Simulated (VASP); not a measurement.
## MnF2: cell size against the level of theory

Which functional gives the lattice of MnF2 as experiment finds it, and is a dearer one worth its cost? The levels: PBE, LDA, r2SCAN and PBE + D3(BJ). The start is a cell from a database of measured crystal structures.

Method: PBE, spin-polarised from a ferromagnetic start; plane waves and PAW (Mn_pv, F), in the first sound run; inputs show where later runs differ, in VASP 6.6.1.

Experimental background.

For MnF2, tetragonal rutile type (bulk crystal), “SENJU: a new time-of-flight single-crystal neutron diffractometer at J-PARC” (2016, pmc:4762571) quotes earlier work: lattice constant a (a = b, quoted cell parameter) 4.874 Å [literature cell parameter quoted as background; measurement temperature not stated].

## 1. Set-up

Before any relaxation, the start is as follows. Symmetry: P4_2/mnm, No. 136, tetragonal system. Conventional cell: a = 4.851 Å, b = 4.851 Å, c = 3.304 Å, α = 90.00°, β = 90.00°, γ = 90.00°. Nearest to Mn lie 6 F at 2.09 to 2.13 Å. Nearest to F lie 3 Mn at 2.09 to 2.13 Å. Farther neighbours and most contacts between anions are not listed.

As a file:

```cif
data_structure
_symmetry_space_group_name_H-M 'P 1'
_symmetry_Int_Tables_number 1
_cell_length_a 4.8509
_cell_length_b 4.8509
_cell_length_c 3.3043
_cell_angle_alpha 90.000
_cell_angle_beta 90.000
_cell_angle_gamma 90.000
_cell_volume 77.75
loop_
_atom_site_label
_atom_site_type_symbol
_atom_site_fract_x
_atom_site_fract_y
_atom_site_fract_z
_atom_site_occupancy
Mn1 Mn 0.00000 0.00000 0.00000 1
Mn2 Mn 0.50000 0.50000 0.50000 1
F3 F 0.30460 0.30460 0.00000 1
F4 F 0.19540 0.80460 0.50000 1
F5 F 0.69540 0.69540 0.00000 1
F6 F 0.80460 0.19540 0.50000 1
```

## 2. Relaxation with PBE

Properties are meant for the cell that this level of theory prefers, so cell and atoms are relaxed first (ISIF = 3) until forces and stress are small; EDIFFG sets the threshold. PBE, the usual starting point, adds the gradient of the density.

File INCAR:

```
SYSTEM = MnF2
PREC = Accurate
ENCUT = 560
EDIFF = 1E-06
NELM = 100
ISMEAR = -1
SIGMA = 0.05
LREAL = .FALSE.
ALGO = Normal
GGA = PE
NBANDS = 41
ISPIN = 2
MAGMOM = 4 4 0 0 0 0
LASPH = .TRUE.
LMAXMIX = 4
LORBIT = 11
LWAVE = .FALSE.
LCHARG = .FALSE.
KPAR = 2
IBRION = 2
NSW = 60
ISIF = 3
EDIFFG = -0.01
```

File POSCAR:

```
MnF2
1.0
    4.8509000000      0.0000000000      0.0000000000
    0.0000000000      4.8509000000      0.0000000000
    0.0000000000      0.0000000000      3.3043000000
Mn F
2 4
Direct
    0.0000000000      0.0000000000      0.0000000000
    0.5000000000      0.5000000000      0.5000000000
    0.3046000000      0.3046000000      0.0000000000
    0.1954000000      0.8046000000      0.5000000000
    0.6954000000      0.6954000000      0.0000000000
    0.8046000000      0.1954000000      0.5000000000
```

File KPOINTS:

```
Automatic mesh
0
Gamma
6 6 8
0 0 0
```

PAW data sets: Mn_pv and F (PBE family, release 64).

Run with:

```
$ mpirun -np 2 vasp_std
```

The program printed:

```text
[banner, memory and clock lines left out]
running    2 mpi-ranks, on    1 nodes
 distrk:  each k-point on    1 cores,    2 groups
 distr:  one band on    1 cores,    1 groups

 POSCAR found type information on POSCAR MnF
 POSCAR found :  2 types and       6 ions
 LDA part: xc-table for (Slater+PW92), standard interpolation
 POSCAR, INCAR and KPOINTS ok, starting setup
 FFT: planning ... GRIDC
 FFT: planning ... GRID_SOFT
 FFT: planning ... GRID
 WAVECAR not read
 entering main loop
       N       E                     dE             d eps       ncg     rms          rms(c)
DAV:   1     0.701072817312E+03    0.70107E+03   -0.30996E+04  8248   0.158E+03
DAV:   2     0.220511747852E+02   -0.67902E+03   -0.63178E+03  8510   0.468E+02
DAV:   3    -0.415838409298E+02   -0.63635E+02   -0.62726E+02  9450   0.155E+02
DAV:   4    -0.426539909872E+02   -0.10702E+01   -0.10684E+01  8668   0.216E+01
DAV:   5    -0.426659320747E+02   -0.11941E-01   -0.11940E-01  9330   0.230E+00    0.223E+01
DAV:   6    -0.392211104234E+02    0.34448E+01   -0.15216E+01  9579   0.308E+01    0.170E+01
DAV:   7    -0.392784585577E+02   -0.57348E-01   -0.13402E+00  8386   0.910E+00    0.113E+01
DAV:   8    -0.392431848201E+02    0.35274E-01   -0.13058E-01  8998   0.292E+00    0.570E+00
DAV:   9    -0.392759221813E+02   -0.32737E-01   -0.30528E-02  8622   0.162E+00    0.836E-01
DAV:  10    -0.392762549096E+02   -0.33273E-03   -0.78606E-03  9033   0.558E-01    0.147E-01
DAV:  11    -0.392766989342E+02   -0.44402E-03   -0.42467E-04  8528   0.130E-01    0.892E-02
DAV:  12    -0.392769301363E+02   -0.23120E-03   -0.98946E-05  8382   0.644E-02    0.327E-02
DAV:  13    -0.392769669788E+02   -0.36843E-04   -0.19403E-05  8779   0.328E-02    0.129E-02
DAV:  14    -0.392769681939E+02   -0.12151E-05   -0.20068E-06  7366   0.829E-03    0.738E-03
DAV:  15    -0.392769685034E+02   -0.30950E-06   -0.84426E-07  5613   0.570E-03
   1 F= -.39276969E+02 E0= -.39276968E+02  d E =-.392770E+02  mag=    10.0000
 curvature:   0.00 expect dE= 0.000E+00 dE for cont linesearch  0.000E+00
 trial: gam= 0.00000 g(F)=  0.401E-04 g(S)=  0.138E+00 ort = 0.000E+00 (trialstep = 0.100E+01)
 search vector abs. value=  0.138E+00
 bond charge predicted
       N       E                     dE             d eps       ncg     rms          rms(c)
DAV:   1    -0.414591539932E+02   -0.21822E+01   -0.39286E+01  9106   0.522E+01    0.133E+01
DAV:   2    -0.394183043623E+02    0.20408E+01   -0.49234E+00  9128   0.153E+01    0.868E+00
DAV:   3    -0.393730676391E+02    0.45237E-01   -0.37672E-01  8652   0.534E+00    0.284E+00
DAV:   4    -0.393435404555E+02    0.29527E-01   -0.48925E-02  9070   0.148E+00    0.201E+00
DAV:   5    -0.393334040033E+02    0.10136E-01   -0.10555E-02  8458   0.893E-01    0.709E-01
DAV:   6    -0.393331709372E+02    0.23307E-03   -0.14697E-03  9450   0.444E-01    0.744E-02
DAV:   7    -0.393331876826E+02   -0.16745E-04   -0.30557E-04  9224   0.109E-01    0.319E-02
DAV:   8    -0.393331985937E+02   -0.10911E-04   -0.18912E-05  8906   0.307E-02    0.168E-02
DAV:   9    -0.393332039504E+02   -0.53567E-05   -0.30035E-06  8102   0.126E-02    0.479E-03
DAV:  10    -0.393332042131E+02   -0.26272E-06   -0.23919E-07  5067   0.452E-03
   2 F= -.39333204E+02 E0= -.39333204E+02  d E =-.562357E-01  mag=    10.0000
[...]
3 F= -.39334690E+02 E0= -.39334690E+02  d E =-.577216E-01  mag=    10.0000
[...]
4 F= -.39334663E+02 E0= -.39334663E+02  d E =-.576950E-01  mag=    10.0000
[...]
5 F= -.39335462E+02 E0= -.39335462E+02  d E =-.798371E-03  mag=    10.0000
 trial-energy change:   -0.000798  1 .order   -0.000812   -0.000943   -0.000680
 step:   3.4804(harm=  3.4804)  dis= 0.00408  next Energy=   -39.336358 (dE=-0.169E-02)
 bond charge predicted
       N       E                     dE             d eps       ncg     rms          rms(c)
DAV:   1    -0.393480835457E+02   -0.12622E-01   -0.13191E+00  8236   0.711E+00    0.976E-01
DAV:   2    -0.393399179418E+02    0.81656E-02   -0.34348E-02  8902   0.126E+00    0.603E-01
DAV:   3    -0.393372556965E+02    0.26622E-02   -0.23379E-03  9304   0.386E-01    0.323E-01
DAV:   4    -0.393363240983E+02    0.93160E-03   -0.10723E-03  9800   0.211E-01    0.105E-01
DAV:   5    -0.393362965454E+02    0.27553E-04   -0.18998E-04  8691   0.947E-02    0.572E-02
DAV:   6    -0.393362980018E+02   -0.14564E-05   -0.15152E-05  8440   0.292E-02    0.320E-02
DAV:   7    -0.393362991155E+02   -0.11137E-05   -0.18914E-06  7377   0.106E-02    0.117E-02
DAV:   8    -0.393362997036E+02   -0.58807E-06   -0.51396E-07  5400   0.661E-03
   6 F= -.39336300E+02 E0= -.39336300E+02  d E =-.163620E-02  mag=    10.0000
 curvature:  -1.72 expect dE=-0.148E-03 dE for cont linesearch -0.128E-05
 trial: gam= 0.06744 g(F)=  0.113E-04 g(S)=  0.748E-04 ort =-0.268E-04 (trialstep = 0.147E+01)
 search vector abs. value=  0.868E-04
 reached required accuracy - stopping structural energy minimisation
```

It took 8.7 min on 2 MPI ranks of Intel Xeon Platinum 8259CL at 2.50GHz (Skylake/Cascade Lake), shared host; peak memory 0.79 GiB; 16 min of CPU time.

Lines that name or quote the potential files are left out of all logs, and their timing lines are given in words.

OUTCAR, selected parts (step 2):

```text
ion  position               nearest neighbor table
   1  0.000  0.000  0.000-   3 2.09   5 2.09   4 2.13   6 2.13   4 2.13   6 2.13
   2  0.500  0.500  0.500-   4 2.09   6 2.09   5 2.13   3 2.13   3 2.13   5 2.13
   3  0.305  0.305  0.000-   1 2.09   2 2.13   2 2.13
   4  0.195  0.805  0.500-   2 2.09   1 2.13   1 2.13
   5  0.695  0.695  0.000-   1 2.09   2 2.13   2 2.13
   6  0.805  0.195  0.500-   2 2.09   1 2.13   1 2.13

  LATTYP: Found a simple tetragonal cell.
 ALAT       =     4.8509000000
 C/A-ratio  =     0.6811725659

 Subroutine GETGRP returns: Found 16 space group operations
 (whereof  8 operations were pure point group operations)

The static configuration has the point symmetry D_2h.
 The point group associated with its full space group is D_4h.

 Found     50 irreducible k-points:

   k-points           NKPTS =     50   k-points in BZ     NKDIM =     50   number of bands    NBANDS=     41

   dimension x,y,z NGX =    40 NGY =   40 NGZ =   28
   dimension x,y,z NGXF=    80 NGYF=   80 NGZF=   56

   ENCUT  =  560.0 eV  41.16 Ry    6.42 a.u.   9.36  9.36  6.38*2*pi/ulx,y,z

   NELECT =      54.0000    total number of electrons

 k-points in reciprocal lattice and weights: Automatic mesh
   0.00000000  0.00000000  0.00000000       0.003
   0.16666667  0.00000000  0.00000000       0.014
   0.33333333  0.00000000  0.00000000       0.014
   0.50000000  0.00000000  0.00000000       0.007
   0.16666667  0.16666667  0.00000000       0.014
   0.33333333  0.16666667  0.00000000       0.028
   0.50000000  0.16666667  0.00000000       0.014
   0.33333333  0.33333333  0.00000000       0.014
   0.50000000  0.33333333  0.00000000       0.014
[...]
0.50000000  0.33333333  0.50000000       0.014
   0.50000000  0.50000000  0.50000000       0.003

 average (electrostatic) potential at core
       1 -71.4401       2 -71.4401       3 -77.3366       4 -77.3366       5 -77.3366
       6 -77.3366

 E-fermi :   3.4872

 spin component 1
 k-point     1 :       0.0000    0.0000    0.0000
  band No.  band energies     occupation
    ...
     28       1.1522      1.00000
     29       1.3778      1.00000
     30       2.3479      1.00000
     31       2.3479      1.00000
     32       2.8568      1.00000
     33       4.0635      0.00001
     34       9.4319      0.00000
     35       9.4319      0.00000
     36      10.4547      0.00000
     37      12.4463      0.00000
    ...

 k-point     2 :       0.1667    0.0000    0.0000
  band No.  band energies     occupation
    ...
     28       1.2657      1.00000
     29       1.3328      1.00000
     30       2.3189      1.00000
     31       2.3246      1.00000
     32       2.7657      1.00000
     33       4.3871      0.00000
     34       8.7313      0.00000
     35       9.6152      0.00000
     36      10.7966      0.00000
     37      12.8171      0.00000
    ...

 k-point     3 :       0.3333    0.0000    0.0000
  band No.  band energies     occupation
    ...
     28       1.1970      1.00000
     29       1.6206      1.00000
     30       2.2612      1.00000
     31       2.2719      1.00000
     32       2.4901      1.00000
     33       5.2327      0.00000
     34       7.5724      0.00000
     35      10.1080      0.00000
     36      10.9563      0.00000
     37      12.7412      0.00000
    ...

 k-point     4 :       0.5000    0.0000    0.0000
  band No.  band energies     occupation
    ...
     28       1.0182      1.00000
     29       2.0766      1.00000
     30       2.0766      1.00000
     31       2.2374      1.00000
     32       2.2374      1.00000
     33       6.3571      0.00000
     34       6.3571      0.00000
     35      10.6889      0.00000
     36      10.6889      0.00000
     37      12.5528      0.00000
    ...

 k-point     5 :       0.1667    0.1667    0.0000
  band No.  band energies     occupation
    ...
     28       1.2922      1.00000
     29       1.3463      1.00000
     30       2.2666      1.00000
     31       2.3473      1.00000
     32       2.6656      1.00000
     33       4.7043      0.00000
     34       8.7184      0.00000
     35       9.1415      0.00000
     36      11.0545      0.00000
     37      12.8346      0.00000
    ...

 k-point     6 :       0.3333    0.1667    0.0000
  band No.  band energies     occupation
    ...
     28       1.1843      1.00000
     29       1.6057      1.00000
     30       2.2369      1.00000
     31       2.3211      1.00000
     32       2.3841      1.00000
     33       5.5171      0.00000
     34       7.7469      0.00000
     35       9.4726      0.00000
     36      10.7892      0.00000
     37      12.7634      0.00000
    ...

  Total        0.0538094      0.0538094      0.0592308     -0.0000000      0.0000000      0.0000000
  in kB        1.0545957      1.0545957      1.1608477     -0.0000000      0.0000000      0.0000000
  external PRESSURE =       1.0900130 kB  Pullay stress =       0.0000000 kB

  energy-cutoff  :      560.00
  volume of cell :       81.75
      direct lattice vectors                 reciprocal lattice vectors
     4.947367553  0.000000000  0.000000000     0.202127695  0.000000000  0.000000000
    -0.000000000  4.947367553  0.000000000    -0.000000000  0.202127695  0.000000000
     0.000000000  0.000000000  3.339905832     0.000000000  0.000000000  0.299409639

 POSITION                                       TOTAL-FORCE (eV/Angst)
 -----------------------------------------------------------------------------------
      0.00000      0.00000      0.00000        -0.000000      0.000000      0.000000
      2.47368      2.47368      1.66995        -0.000000      0.000000      0.000000
      1.51064      1.51064      0.00000        -0.005410     -0.005410      0.000000
      0.96305      3.98432      1.66995         0.005410     -0.005410      0.000000
      3.43673      3.43673      0.00000         0.005410      0.005410      0.000000
      3.98432      0.96305      1.66995        -0.005410      0.005410      0.000000
 -----------------------------------------------------------------------------------
    total drift:                                0.000000     -0.000000     -0.000000

  FREE ENERGIE OF THE ION-ELECTRON SYSTEM (eV)
  ---------------------------------------------------
  free  energy   TOTEN  =       -39.3362997036 eV

  energy  without entropy=      -39.3362996551  energy(sigma->0) =      -39.33629968

 reached required accuracy - stopping structural energy minimisation

 total charge
# of ion       s       p       d       tot
------------------------------------------
    1        0.157   6.134   4.933  11.224
    2        0.157   6.134   4.933  11.224
    3        1.732   4.359   0.000   6.092
    4        1.732   4.359   0.000   6.092
    5        1.732   4.359   0.000   6.092
    6        1.732   4.359   0.000   6.092
--------------------------------------------------
tot          7.244  29.705   9.866  46.815

 magnetization (x)
# of ion       s       p       d       tot
------------------------------------------
    1        0.024   0.020   4.551   4.596
    2        0.024   0.020   4.551   4.596
    3        0.008   0.078   0.000   0.086
    4        0.008   0.078   0.000   0.086
    5        0.008   0.078   0.000   0.086
    6        0.008   0.078   0.000   0.086
--------------------------------------------------
tot          0.081   0.351   9.103   9.535

[... 6 further parts left out ...]
```

The magnetic state follows from one typed start and may not be the lowest. Experiment finds antiferromagnetic order in this phase (below 68 K, arxiv:0910.3137), so this ferromagnetic run describes another state. The gap is read on the k-mesh alone, so it is an upper bound where the band edges lie off the mesh. The run keeps the 16 symmetry operations of its start, so it cannot find a distortion of lower symmetry.

Relaxation path:

```tsv
step	energy less that of the first step (eV)	largest force (eV/Å)	pressure (GPa)	volume (Å³)
1	0.0000	0.0144	4.93	77.75
2	-0.0562	0.0420	-0.70	82.32
3	-0.0577	0.0350	-0.01	81.65
4	-0.0577	0.0341	0.12	81.58
5	-0.0585	0.0225	0.10	81.62
6	-0.0593	0.0077	0.11	81.75
```

```tsv
conventional cell, symmetrised	before	after	change
a (Å)	4.851	4.947	+2.0 %
b (Å)	4.851	4.947	+2.0 %
c (Å)	3.304	3.340	+1.1 %
volume (Å³/atom)	12.96	13.62	+5.1 %
```

Final coordinates:

```
Mn F
1.0
     4.94737    0.00000    0.00000
     0.00000    4.94737    0.00000
     0.00000    0.00000    3.33991
Mn F
2 4
Direct
  0.00000 0.00000 0.00000
  0.50000 0.50000 0.50000
  0.30534 0.30534 0.00000
  0.19466 0.80534 0.50000
  0.69466 0.69466 0.00000
  0.80534 0.19466 0.50000
```

Numbers from this step:

```
electrons                                         : 54
bands                                             : 41
irreducible k-points                              : 50
symmetry operations                               : 16
free energy (TOTEN)                               : -39.34 eV
Fermi energy                                      : 3.487 eV
pressure                                          : 0.1090 GPa
moment of the cell, from the last line of the log : 10 μB
metallic                                          : no
valence top at k                                  : 0, 0, 0
conduction bottom at k                            : 0, 0, 0
least direct gap at k                             : 0, 0, 0
SCF cycles over all ionic steps                   : 52
gap on the k-mesh                                 : 1.207 eV
least direct gap on the k-mesh                    : 1.207 eV
```

Spin moment in the PAW sphere by atom:

```tsv
atom	spin moment in the PAW sphere (μB)
Mn1	4.60
Mn2	4.60
F3	0.09
F4	0.09
F5	0.09
F6	0.09
```

It ends with a largest force of 0.008 eV/Å and a pressure of 0.11 GPa. The volume lies +5.1 % from that of the database's start. The conventional cell has a = 4.947 and c = 3.340 Å.

[end of part 1 of 3]

[Lines on the potential files, build, host, timing and source positions are cut from VASP's logs without a mark.]

[Logs are printed without paths, hosts, clocks, repeated set-up lines and the standing remarks that a program may print on its own settings, such as how far it seeks lower states.]

[Hosts, paths, dates, database ids (printed as entryN), source tags and the programs' standing remarks are cut or masked in the printed files.]

[A measured line is paired with the nearest computed mode of its activity, which favours agreement.]

[In band tables of VASP the shares of atoms and orbitals are scaled to a sum of 1 inside the atoms' spheres.]
